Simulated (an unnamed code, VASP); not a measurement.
## ScSi2: VASP beside the unnamed code

```
CELL_PARAMETERS angstrom
3.66000 0.00000 0.00000
-1.83000 3.16965 0.00000
0.00000 0.00000 3.87000
ATOMIC_POSITIONS crystal
Sc 0.00000 0.00000 0.00000
Si 0.23333 0.61667 0.50000
Si 0.76667 0.38333 0.50000
```

Change from the starting cell: shortest bond scaled by 0.7, LAPW.

Alike in both runs: task single point; functional PBE; k mesh 10 × 10 × 8; occupations fermi-dirac, width 0.05 eV; no spin polarisation.

|  | VASP | unnamed code |
| --- | --- | --- |
| version | VASP 6.6.1 | unnamed code |
| potentials or method | VASP PAW PBE potentials, release 64 (Sc_sv, Si), cutoff 520 eV | all-electron LAPW, scalar-relativistic |

|  | VASP | unnamed code | unnamed code less VASP |
| --- | --- | --- | --- |
| pressure (GPa) | 82.1 | 81.3 | -0.75 |
| largest component of the traceless stress (GPa) | 100.60 | 100.25 | -0.351 |
| rms of the force components (eV/Å) | 21.468 | 21.399 | -0.0694 |

Atom by atom the forces differ by 0.069 eV/Å (rms over components). The unnamed code ran all-electron here, so the differences hold the error of VASP's frozen core and of both bases.

Caveats: the cell as given lies far from equilibrium; so large a pressure means that the cell lies far from this level's equilibrium, or that cutoff or potentials fall short (VASP); forces of over 1 eV/Å show positions far from the minimum, so gaps and moduli don't describe the material at rest.

Time and hardware:

|  | VASP | unnamed code |
| --- | --- | --- |
| wall time | not given | 151 s |
| run on | 1 core | 1 thread |
| processor | Intel Xeon Platinum 8259CL (Skylake/Cascade Lake) | Arm Neoverse V2 |
| launch command | `mpirun -np 1 vasp_std > vasp.out` | `dft run input.yaml --threads 1 --pin off --max-ram 3072MiB --backend cpu --events-out ev --progress --plain --runs-dir out` |

Each time is that of a single run on a shared host, so it is rough. A run may also have computed things that aren't shown. The unnamed code was a development build. These times show the scale of the cost.
